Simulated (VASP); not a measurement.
# TaB2Mo (Amm2) in VASP: further runs

The runs below take TaB2Mo through single point, with PBEsol, r2SCAN.

Program: VASP 6.6.1. These are calculated values, not measurements. Logs are shortened: lines on timing, memory, paths and dates and some standing lists are left out, and cuts for length are marked.

## 1. The cell of the first run

Symmetry: Amm2, No. 38, orthorhombic system. The conventional cell has a = 3.122 Å, b = 3.223 Å, c = 8.569 Å, α = 90.00°, β = 90.00°, γ = 90.00°. Within 3.3 Å of Ta (site symmetry mm2) lie 7 B at 2.37 to 2.52 Å and 6 Mo at 2.87 to 2.94 Å and 4 Ta at 3.12 to 3.22 Å. Within 2.6 Å of B (site symmetry mm2) lie 2 B at 1.86 Å and 4 Ta at 2.37 Å and 3 Mo at 2.37 to 2.55 Å. B (site symmetry mm2) has 2 B at 1.86 Å and 4 Mo at 2.36 Å and 3 Ta at 2.39 to 2.52 Å within 2.6 Å. Within 3.3 Å of Mo (site symmetry mm2) lie 7 B at 2.36 to 2.55 Å and 6 Ta at 2.87 to 2.94 Å and 4 Mo at 3.12 to 3.22 Å.

## 2. Single point, PBEsol

Contents of INCAR:

```
PREC = Accurate ; ENCUT = 500
EDIFF = 1E-6 ; ISMEAR = 0
SIGMA = 0.05 ; LREAL = False
LASPH = True ; NELM = 120
ALGO = Normal ; ISIF = 2
LWAVE = False ; LCHARG = True
GGA = PS ; LELF = True
LVHAR = True ; NBANDS = 24
GGA_COMPAT = False
```

Contents of KPOINTS:

```
Automatic mesh
0
Gamma
  12 12 12
```

Contents of POSCAR:

```
TaB2Mo
1.0
    3.1220469100      0.0000000000      0.0000000000
    0.0000000000      1.6116044400      4.2844537800
    0.0000000000     -1.6116044400      4.2844537800
Ta B Mo
1 2 1
Direct
    0.0000000000      0.1459967600      0.1459967600
    0.5000000000      0.5586320900      0.5586320900
    0.0000000000      0.4397180100      0.4397180100
    0.5000000000      0.8556531400      0.8556531400
```

Potentials or basis: VASP PAW PBE potentials, release 64 (Ta_pv, B, Mo_sv).

Run with:

```console
> cat potpaw_PBE.64/Ta_pv/POTCAR potpaw_PBE.64/B/POTCAR potpaw_PBE.64/Mo_sv/POTCAR > POTCAR
> mpirun -np 1 vasp_std > vasp.out
```

OUTCAR:

```text
PREC = Accurate
   ENCUT = 500
   EDIFF = 1E-6
   ISMEAR = 0
   LREAL = False
   LASPH = True
   NELM = 120
   ISIF = 2
   GGA = PS

 ion  position               nearest neighbor table
   1  0.000  0.146  0.146-   2 2.37   2 2.37   2 2.37   2 2.37   3 2.39   3 2.39   3 2.52   4 2.87
                             4 2.87   4 2.87   4 2.87   4 2.94   4 2.94
   2  0.500  0.559  0.559-   3 1.86   3 1.86   1 2.37   1 2.37   1 2.37   1 2.37   4 2.37   4 2.37
                             4 2.55
   3  0.000  0.440  0.440-   2 1.86   2 1.86   4 2.36   4 2.36   4 2.36   4 2.36   1 2.39   1 2.39
                             1 2.52
   4  0.500  0.856  0.856-   3 2.36   3 2.36   3 2.36   3 2.36   2 2.37   2 2.37   2 2.55   1 2.87
                             1 2.87   1 2.87   1 2.87   1 2.94   1 2.94

  LATTYP: Found a base centered orthorhombic cell.
 ALAT       =     3.2232088800
 B/A-ratio  =     2.6585020950
 C/A-ratio  =     0.9686145162

  Lattice vectors:

 A1 = (   0.0000000000,   1.6116044400,  -4.2844537800)
 A2 = (   0.0000000000,   1.6116044400,   4.2844537800)
 A3 = (   3.1220469100,   0.0000000000,   0.0000000000)

Analysis of symmetry for initial positions (statically):
=====================================================================
 Subroutine PRICEL returns:
 Original cell was already a primitive cell.

 Routine SETGRP: Setting up the symmetry group for a
 base centered orthorhombic supercell.

 Subroutine GETGRP returns: Found  4 space group operations
 (whereof  4 operations were pure point group operations)
 out of a pool of  8 trial point group operations.

The static configuration has the point symmetry C_2v.

Analysis of symmetry for dynamics (positions and initial velocities):
=====================================================================
 Subroutine PRICEL returns:
 Original cell was already a primitive cell.

 Routine SETGRP: Setting up the symmetry group for a
 base centered orthorhombic supercell.

 Subroutine GETGRP returns: Found  4 space group operations
 (whereof  4 operations were pure point group operations)
 out of a pool of  8 trial point group operations.

The dynamic configuration has the point symmetry C_2v.

 Subroutine INISYM returns: Found  4 space group operations
 (whereof  4 operations are pure point group operations),
 and found     1 'primitive' translations

----------------------------------------------------------------------------------------

[... 91 lines left out ...]
   LNONCOLLINEAR =      F non collinear calculations
   LSORBIT =      F    spin-orbit coupling
   LASPH  =      T    aspherical Exc in radial PAW
   ENCUT  =  500.0 eV  36.75 Ry    6.06 a.u.   5.69  8.35  8.35*2*pi/ulx,y,z
   NELM   =    120;   NELMIN=  2; NELMDL= -5     # of ELM steps
   EDIFF  = 0.1E-05   stopping-criterion for ELM
   LREAL  =      F    real-space projection
   EDIFFG = 0.1E-04   stopping-criterion for IOM
   NSW    =      0    number of steps for IOM
   IBRION =     -1    ionic relax: 0-MD 1-quasi-New 2-CG
   NFREE  =      0    steps in history (QN), initial steepest desc. (CG)
   ISIF   =      2    stress and relaxation
   ISYM   =      2    0-nonsym 1-usesym 2-fastsym
   POTIM  = 0.5000    time-step for ionic-motion
   TEBEG  =    0.0;   TEEND  =   0.0 temperature during run
   PSTRESS=    0.0 pullay stress
   NELECT =      31.0000    total number of electrons
   NUPDOWN=      -1.0000    fix difference up-down
   EMIN   =  10.00;   EMAX   =-10.00  energy-range for DOS
   EFERMI =   0.00;   METHOD = LEGACY
   ISMEAR =     0;   SIGMA  =   0.05  broadening in eV -4-tet -1-fermi 0-gaus
   EFERMI_NEDOS =   21; number of points for ismear=-14 and -15
   IALGO  =     38    algorithm
   IMIX   =      4    mixing-type and parameters
     AMIX     =   0.40;   BMIX     =  1.00
     AMIX_MAG =   1.60;   BMIX_MAG =  1.00
  volume/ion in A,a.u.               =      10.78        72.74
  Fermi-wavevector in a.u.,A,eV,Ry     =   1.466631  2.771531 29.266232  2.151007
  Thomas-Fermi vector in A             =   2.582346
   LORBIT       =      0    0 simple, 1 ext, 2 COOP (PROOUT), +10 PAW based schemes
   GGA     = PS    functional components
   LHFCALC =     F    Hartree Fock is set to
   AEXX    =    0.0000 exact exchange contribution
   IVDW    =     0    specifies the selected vdW correction
   LEPSILON=     F    determine dielectric tensor
   LRPA    =     F    only Hartree local field effects (RPA)
 non-spin polarized calculation
 Gauss-broadening in eV      SIGMA  =   0.05
  energy-cutoff  :      500.00
  volume of cell :       43.11
 maximum number of plane-waves:      1116
 NGX is ok and might be reduce to    24
   NGX = 11   NGY = 17   NGZ = 17

 number of electron      30.9999999 magnetization

 Free energy of the ion-electron system (eV)
  ---------------------------------------------------
  ext. energy  EPLUGINS =         0.00000000
  ---------------------------------------------------
  free energy    TOTEN  =       -41.27671074 eV

  energy without entropy =      -41.27478332  energy(sigma->0) =      -41.27574703

 E-fermi :   9.8972     XC(G=0): -13.3636

 val. band max:        9.8964421689   @ k =   0.1667   0.0000   0.0000
 cond. band min:       9.9029528332   @ k =   0.1667  -0.3333   0.1667
 fundamental gap:      0.0065106643
 Fermi energy:         9.8971682336

 k-point     1 :       0.0000    0.0000    0.0000
  band No.  band energies     occupation
      1     -51.3299      2.00000
      2     -25.6767      2.00000
      3     -25.4473      2.00000
      4     -25.3881      2.00000
      5     -24.4936      2.00000
      6     -24.4919      2.00000
[... 637 lines left out ...]
     23      17.0297      0.00000
     24      17.6083      0.00000

 [... further k-points ...]
[... 5 lines left out ...]
  --------------------------------------------------------------------------------------
  -------------------------------------------------------------------------------------
  Total       -1.2224342     -0.8681620     -1.0834694      0.0000000      0.0000000      0.0000000
  in kB      -45.4268636    -32.2617572    -40.2627942      0.0000000      0.0000000      0.0000000
  external PRESSURE =     -39.3171384 kB  Pullay stress =       0.0000000 kB

 VOLUME and BASIS-vectors are now :
 -----------------------------------------------------------------------------
  energy-cutoff  :      500.00
  volume of cell :       43.11
      direct lattice vectors                 reciprocal lattice vectors
     3.122046910  0.000000000  0.000000000     0.320302682  0.000000000  0.000000000
     0.000000000  1.611604440  4.284453780     0.000000000  0.310249828  0.116700991
     0.000000000 -1.611604440  4.284453780     0.000000000 -0.310249828  0.116700991

 POSITION                                       TOTAL-FORCE (eV/Angst)
 -----------------------------------------------------------------------------------
      0.00000      0.00000      1.25103         0.000000      0.000000      0.079278
      1.56102      0.00000      4.78687         0.000000      0.000000      0.039766
      0.00000      0.00000      3.76790         0.000000      0.000000     -0.039060
      1.56102      0.00000      7.33201         0.000000      0.000000     -0.079984
 -----------------------------------------------------------------------------------
    total drift:                                0.000000      0.000000      0.000793

  FREE ENERGIE OF THE ION-ELECTRON SYSTEM (eV)
  ---------------------------------------------------
  free  energy   TOTEN  =       -41.2767107388 eV

  energy  without entropy=      -41.2747833192  energy(sigma->0) =      -41.27574703
```

stdout:

```text
POSCAR found type information on POSCAR TaB Mo
 POSCAR found :  3 types and       4 ions
 scaLAPACK will be used
 -----------------------------------------------------------------------------
|                                                                             |
|                                                                             |
|     You enforced a specific xc type in the INCAR file but a different       |
|     I HOPE YOU KNOW WHAT YOU ARE DOING!                                     |
|                                                                             |
 -----------------------------------------------------------------------------

 LDA part: xc-table for (Slater+PW92), standard interpolation
 POSCAR, INCAR and KPOINTS ok, starting setup
 FFT: planning ... GRIDC
 FFT: planning ... GRID_SOFT
 FFT: planning ... GRID
 WAVECAR not read
 entering main loop
```

It took 5.3 min on 1 thread of Oxide Virtual Turin-like, shared host; peak memory 0.39 GiB.

What came out:

```yaml
Free_energy: -41.2767 eV
Pressure: -3.9 GPa
Largest_force: 0.080 eV/Å
Band_gap_on_the_k_mesh: zero (an odd number of electrons rules out a gap without spin polarisation)
```

Forces on the atoms (eV/Å):
```
Ta   0.000  0.000  0.079
B    0.000  0.000  0.040
B    0.000  0.000 -0.039
Mo   0.000  0.000 -0.080
```

Caveat: the cell stands under tension; the PAW data sets were made with another functional, which shifts forces and pressure a little; spin-orbit coupling is left out, which moves the levels of the heavy elements; an odd number of electrons without spin polarisation forces a metal; a magnetic or distorted state may lie lower.

## 3. Single point, r2SCAN

POSCAR is that of step 2.

Contents of INCAR.step1:

```
PREC = Accurate
ENCUT = 550
ISMEAR = 0
SIGMA = 0.05
LREAL = False
LASPH = True
NELM = 120
NBANDS = 24
GGA = PE
ALGO = Normal
EDIFF = 1E-5
LWAVE = True
LCHARG = False
GGA_COMPAT = False
```

Contents of INCAR.step2:

```
PREC = Accurate
ENCUT = 550
EDIFF = 1E-6
ISMEAR = 0
SIGMA = 0.05
LREAL = False
LASPH = True
NELM = 120
ALGO = Normal
ISIF = 2
LWAVE = False
LCHARG = False
METAGGA = R2SCAN
LMIXTAU = True
NBANDS = 24
ISTART = 1
GGA_COMPAT = False
```

Contents of KPOINTS:

```
regular mesh
0
Gamma
  12 12 12
```

Potentials or basis: VASP PAW PBE potentials, release 64 (Ta_pv, B, Mo_sv).

Run with:

```console
> cat potpaw_PBE.64/Ta_pv/POTCAR potpaw_PBE.64/B/POTCAR potpaw_PBE.64/Mo_sv/POTCAR > POTCAR
> cp INCAR.step1 INCAR
> mpirun -np 1 vasp_std > vasp.out
> cp INCAR.step2 INCAR
> mpirun -np 1 vasp_std > vasp.out
```

Run time: 23 min. Hardware: 1 thread of Oxide Virtual Turin-like, shared host; peak memory 0.43 GiB.

Results (log left out):

```
Free energy            : -92.1418 eV
Pressure               : 0.2 GPa
Largest force          : 0.085 eV/Å
Band gap on the k mesh : zero (an odd number of electrons rules out a gap without spin polarisation)
```

Forces in eV/Å, atoms in the order of the input:
```
Ta   0.000  0.000  0.046
B    0.000  0.000  0.038
B    0.000  0.000  0.001
Mo   0.000  0.000 -0.085
```

Stress tensor (GPa, compression positive):
```
-0.35  0.00  0.00
 0.00  0.90  0.00
 0.00  0.00 -0.05
```

Levels at points of the mesh, in eV from the Fermi level:
```csv
k point,band 12,band 13,band 14,band 15,band 16,band 17,band 18,band 19
"(0.00, 0.00, 0.00)",-4.20,-3.94,-1.89,-0.64,-0.16,0.11,1.90,2.52
"(0.50, 0.00, 0.00)",-4.67,-4.51,-3.24,-2.77,2.18,2.33,3.13,3.63
"(0.00, 0.50, 0.00)",-4.88,-3.60,-2.32,-1.71,0.06,0.40,1.53,2.45
"(0.50, 0.50, 0.00)",-4.67,-4.47,-2.50,-2.40,1.84,2.51,3.80,4.66
"(0.00, 0.50, 0.50)",-4.24,-4.17,-2.72,-0.27,0.38,1.30,1.79,2.92
"(0.50, 0.50, 0.50)",-3.65,-3.03,-2.68,-2.21,-1.14,0.13,0.32,1.01
```

Caveat: the PAW data sets were made with another functional, which shifts forces and pressure a little; spin-orbit coupling is left out, which moves the levels of the heavy elements; an odd number of electrons without spin polarisation forces a metal; a magnetic or distorted state may lie lower.

## 4. Single point, r2SCAN

POSCAR is that of step 3.

Contents of INCAR.step1:

```
PREC = Accurate ; ENCUT = 550
ISMEAR = 0 ; SIGMA = 0.05
LREAL = F ; LASPH = T
NELM = 120 ; NBANDS = 24
NELECT = 30.5 ; GGA = PE
ALGO = Normal ; EDIFF = 1E-5
LWAVE = T ; LCHARG = F
GGA_COMPAT = F
```

Contents of INCAR.step2:

```
PREC = Accurate ; ENCUT = 550
EDIFF = 1E-6 ; ISMEAR = 0
SIGMA = 0.05 ; LREAL = F
LASPH = T ; NELM = 120
ALGO = Normal ; ISIF = 2
LWAVE = F ; LCHARG = F
METAGGA = R2SCAN ; LMIXTAU = T
NBANDS = 24 ; NELECT = 30.5
ISTART = 1 ; GGA_COMPAT = F
```

KPOINTS is that of step 3.

Potentials or basis: VASP PAW PBE potentials, release 64 (Ta_pv, B, Mo_sv).

Run with:

```console
> cat potpaw_PBE.64/Ta_pv/POTCAR potpaw_PBE.64/B/POTCAR potpaw_PBE.64/Mo_sv/POTCAR > POTCAR
> cp INCAR.step1 INCAR
> mpirun -np 1 vasp_std > vasp.out
> cp INCAR.step2 INCAR
> mpirun -np 1 vasp_std > vasp.out
```

OUTCAR:

```text
PREC = Accurate
   ENCUT = 550
   EDIFF = 1E-6
   ISMEAR = 0
   LREAL = F
   LASPH = T
   NELM = 120
   ISIF = 2
   METAGGA = R2SCAN
   NELECT = 30.5
   ISTART = 1

 ion  position               nearest neighbor table
   1  0.000  0.146  0.146-   2 2.37   2 2.37   2 2.37   2 2.37   3 2.39   3 2.39   3 2.52   4 2.87
                             4 2.87   4 2.87   4 2.87   4 2.94   4 2.94
   2  0.500  0.559  0.559-   3 1.86   3 1.86   1 2.37   1 2.37   1 2.37   1 2.37   4 2.37   4 2.37
                             4 2.55
   3  0.000  0.440  0.440-   2 1.86   2 1.86   4 2.36   4 2.36   4 2.36   4 2.36   1 2.39   1 2.39
                             1 2.52
   4  0.500  0.856  0.856-   3 2.36   3 2.36   3 2.36   3 2.36   2 2.37   2 2.37   2 2.55   1 2.87
                             1 2.87   1 2.87   1 2.87   1 2.94   1 2.94

  LATTYP: Found a base centered orthorhombic cell.
 ALAT       =     3.2232088800
 B/A-ratio  =     2.6585020950
 C/A-ratio  =     0.9686145162

  Lattice vectors:

 A1 = (   0.0000000000,   1.6116044400,  -4.2844537800)
 A2 = (   0.0000000000,   1.6116044400,   4.2844537800)
 A3 = (   3.1220469100,   0.0000000000,   0.0000000000)

[... 173 lines left out ...]
  ext. energy  EPLUGINS =         0.00000000
  ---------------------------------------------------
  free energy    TOTEN  =       -97.08525620 eV

  energy without entropy =      -97.08384131  energy(sigma->0) =      -97.08454875

 E-fermi :   9.6871     XC(G=0): -14.3381

 val. band max:        9.6863296665   @ k =   0.3333   0.5000   0.2500
 cond. band min:       9.6895321714   @ k =   0.0833  -0.4167   0.2500
 fundamental gap:      0.0032025049
 Fermi energy:         9.6871083065

 k-point     1 :       0.0000    0.0000    0.0000
  band No.  band energies     occupation
      1     -53.4454      2.00000
      2     -27.0333      2.00000
      3     -26.7866      2.00000
      4     -26.7078      2.00000
      5     -25.7940      2.00000
      6     -25.7871      2.00000
[... 637 lines left out ...]
     23      17.5865      0.00000
     24      18.2268      0.00000

 [... further k-points ...]
[... 5 lines left out ...]
  --------------------------------------------------------------------------------------
  -------------------------------------------------------------------------------------
  Total       -5.7728684     -5.7593678     -5.9612279      0.0000000      0.0000000      0.0000000
  in kB     -214.5254906   -214.0237947   -221.5251153      0.0000000      0.0000000      0.0000000
  external PRESSURE =    -216.6914669 kB  Pullay stress =       0.0000000 kB

 VOLUME and BASIS-vectors are now :
 -----------------------------------------------------------------------------
  energy-cutoff  :      550.00
  volume of cell :       43.11
      direct lattice vectors                 reciprocal lattice vectors
     3.122046910  0.000000000  0.000000000     0.320302682  0.000000000  0.000000000
     0.000000000  1.611604440  4.284453780     0.000000000  0.310249828  0.116700991
     0.000000000 -1.611604440  4.284453780     0.000000000 -0.310249828  0.116700991

 POSITION                                       TOTAL-FORCE (eV/Angst)
 -----------------------------------------------------------------------------------
      0.00000      0.00000      1.25103         0.000000      0.000000      0.421030
      1.56102      0.00000      4.78687         0.000000      0.000000     -0.012040
      0.00000      0.00000      3.76790         0.000000      0.000000     -0.249367
      1.56102      0.00000      7.33201         0.000000      0.000000     -0.159623
 -----------------------------------------------------------------------------------
    total drift:                                0.000000      0.000000     -0.000204

  FREE ENERGIE OF THE ION-ELECTRON SYSTEM (eV)
  ---------------------------------------------------
  free  energy   TOTEN  =       -97.0852561970 eV

  energy  without entropy=      -97.0838413090  energy(sigma->0) =      -97.08454875
```

OSZICAR.step1:

```text
N       E                     dE             d eps       ncg     rms          rms(c)
DAV:   1     0.264041742629E+03    0.26404E+03   -0.17595E+04 14448   0.135E+03
DAV:   2    -0.396416628611E+02   -0.30368E+03   -0.29225E+03 16616   0.405E+02
DAV:   3    -0.483383364660E+02   -0.86967E+01   -0.85679E+01 18696   0.669E+01
DAV:   4    -0.484073041439E+02   -0.68968E-01   -0.68907E-01 15672   0.617E+00
DAV:   5    -0.484079460842E+02   -0.64194E-03   -0.64180E-03 19184   0.542E-01    0.323E+01
DAV:   6    -0.441605220631E+02    0.42474E+01   -0.14116E+01 16792   0.276E+01    0.936E+00
DAV:   7    -0.439623366876E+02    0.19819E+00   -0.30208E+00 17392   0.130E+01    0.634E+00
DAV:   8    -0.437712836674E+02    0.19105E+00   -0.48355E-01 16344   0.892E+00    0.285E+00
DAV:   9    -0.437594213566E+02    0.11862E-01   -0.37069E-02 17936   0.147E+00    0.474E-01
DAV:  10    -0.437588222742E+02    0.59908E-03   -0.23500E-03 17152   0.393E-01    0.212E-01
DAV:  11    -0.437588356251E+02   -0.13351E-04   -0.23343E-04 18152   0.126E-01    0.771E-02
DAV:  12    -0.437588422055E+02   -0.65804E-05   -0.24726E-05 14760   0.430E-02
   1 F= -.43758842E+02 E0= -.43758156E+02  d E =-.137301E-02
```

Run time: 24 min. Hardware: 1 thread of Oxide Virtual Turin-like, shared host; peak memory 0.43 GiB.

What came out:

```yaml
Free_energy: -97.0853 eV
Largest_force: 0.421 eV/Å
```

Forces in eV/Å, atoms in the order of the input:
```
Ta   0.000  0.000  0.421
B    0.000  0.000 -0.012
B    0.000  0.000 -0.249
Mo   0.000  0.000 -0.160
```

Caveat: the cell carries a net charge on a neutralising background, which shifts energy and pressure; the cell is charged against a uniform background, so pressure and absolute levels hang on convention; the PAW data sets were made with another functional, which shifts forces and pressure a little; spin-orbit coupling is left out, which moves the levels of the heavy elements.
